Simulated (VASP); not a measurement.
Input of a VASP 6.6.1 run:

INCAR

```
ALGO = Normal
EDIFF = 1E-6
ENCUT = 520
GGA = PS
ISIF = 2
ISMEAR = 0
LASPH = True
LCHARG = True
LELF = True
LREAL = False
LVHAR = True
LWAVE = False
NBANDS = 29
NELM = 60
PREC = Accurate
SIGMA = 0.1
```

Contents of KPOINTS:

```
k-points
0
Gamma
  4 4 4
```

Contents of POSCAR:

```
LiGa3
1.0
    4.2670844207      0.0000000000      0.0000000000
    0.0000000000      4.2670844207      0.0000000000
    0.0000000000      0.0000000000      4.2670844207
Li Ga
1 3
Direct
    0.0000000000      0.0000000000      0.0000000000
    0.5000000000      0.0000000000      0.5000000000
    0.0000000000      0.5000000000      0.5000000000
    0.5000000000      0.5000000000      0.0000000000
```

Potentials or basis: VASP PAW PBE potentials, release 64 (Li_sv, Ga_d).

Launch:

```bash
$ cat potpaw_PBE.64/Li_sv/POTCAR potpaw_PBE.64/Ga_d/POTCAR > POTCAR
$ mpirun -np 1 vasp_std > vasp.out
```

What does it give for the band gap on the k mesh?

None (metal or under the smearing width).

Caveat: the k mesh is coarse (spacing up to 0.37 Å⁻¹), so the values aren't converged.

Timing: the PBEsol single point behind this (4 atoms in its input) took 9 s (wall time) on one MPI rank of Intel Xeon 6975P-C (Granite Rapids). The host was shared with other jobs, which can slow a run.
